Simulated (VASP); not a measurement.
# InAs: GW0, energies updated in G on PBE, by spin-orbit coupling

InAs, F-43m (no. 216), 2 atoms in the cell.

| Spin-orbit coupling | Static dielectric constant, RPA | Mean Z within 1 eV of the Fermi level | Time (s) |
|---|---|---|---|
| no | 196.3 | 0.75 | 25 |
| yes | 124.4 | 0.76 | 150 |

Limits: the starting point has no gap, which spoils the screening, so the quasiparticle levels aren't sound; row 1: spin-orbit coupling is left out, which changes the gap somewhat with In.

## Input of the first row

INCAR.step1:
```
SYSTEM = InAs
ALGO = Normal
EDIFF = 1E-8
ENCUT = 350
GGA = PE
ISMEAR = 0
KPAR = 4
LASPH = .True.
LCHARG = .False.
LREAL = .False.
LWAVE = .True.
NELM = 150
PREC = Accurate
SIGMA = 0.05
```

INCAR.step2, as INCAR.step1 but for:
```
- ALGO = Normal
- NELM = 150
+ ALGO = Exact
+ ISTART = 1
+ LOPTICS = .True.
+ NBANDS = 156
+ NELM = 1
```

INCAR.step3:
```
SYSTEM = InAs
ALGO = EVGW0
ENCUT = 350
ENCUTGW = 130
GGA = PE
ISMEAR = 0
ISTART = 1
KPAR = 4
LASPH = .True.
LCHARG = .False.
LREAL = .False.
LWAVE = .False.
NBANDS = 156
NBANDSGW = 13
NELMGW = 3
NOMEGA = 96
OMEGAMAX = 30
PREC = Accurate
PRECFOCK = Fast
SIGMA = 0.05
```

KPOINTS:
```
k-points
0
Gamma
  3 3 3
```

POSCAR:
```
InAs
1.0
    0.0000000000      3.0180000000      3.0180000000
    3.0180000000      0.0000000000      3.0180000000
    3.0180000000      3.0180000000      0.0000000000
In As
1 1
Direct
    0.0000000000      0.0000000000      0.0000000000
    0.7500000000      0.7500000000      0.7500000000
```

Commands (each step's output is kept before the next begins):
```
cat potpaw_PBE.64/In_d_GW/POTCAR potpaw_PBE.64/As_GW/POTCAR > POTCAR
cp INCAR.step1 INCAR
mpirun -np 4 vasp_std > vasp.out
cp INCAR.step2 INCAR
mpirun -np 4 vasp_std > vasp.out
cp INCAR.step3 INCAR
mpirun -np 4 vasp_std > vasp.out
```

Changes of the last row against the first:
```
(step 1)
+ LSORBIT = True
+ GGA_COMPAT = False
+ MAGMOM = 0 0 0 0 0 0
(step 2)
- NBANDS = 156
+ LSORBIT = True
+ GGA_COMPAT = False
+ MAGMOM = 0 0 0 0 0 0
+ NBANDS = 312
(step 3)
- NBANDS = 156
- NBANDSGW = 13
+ LSORBIT = True
+ GGA_COMPAT = False
+ MAGMOM = 0 0 0 0 0 0
+ NBANDS = 312
+ NBANDSGW = 26
- vasp_std
+ vasp_ncl
```

VASP 6.6.1 took 25 s on 4 cores (Intel Xeon 6975P-C (Granite Rapids)), a shared host.
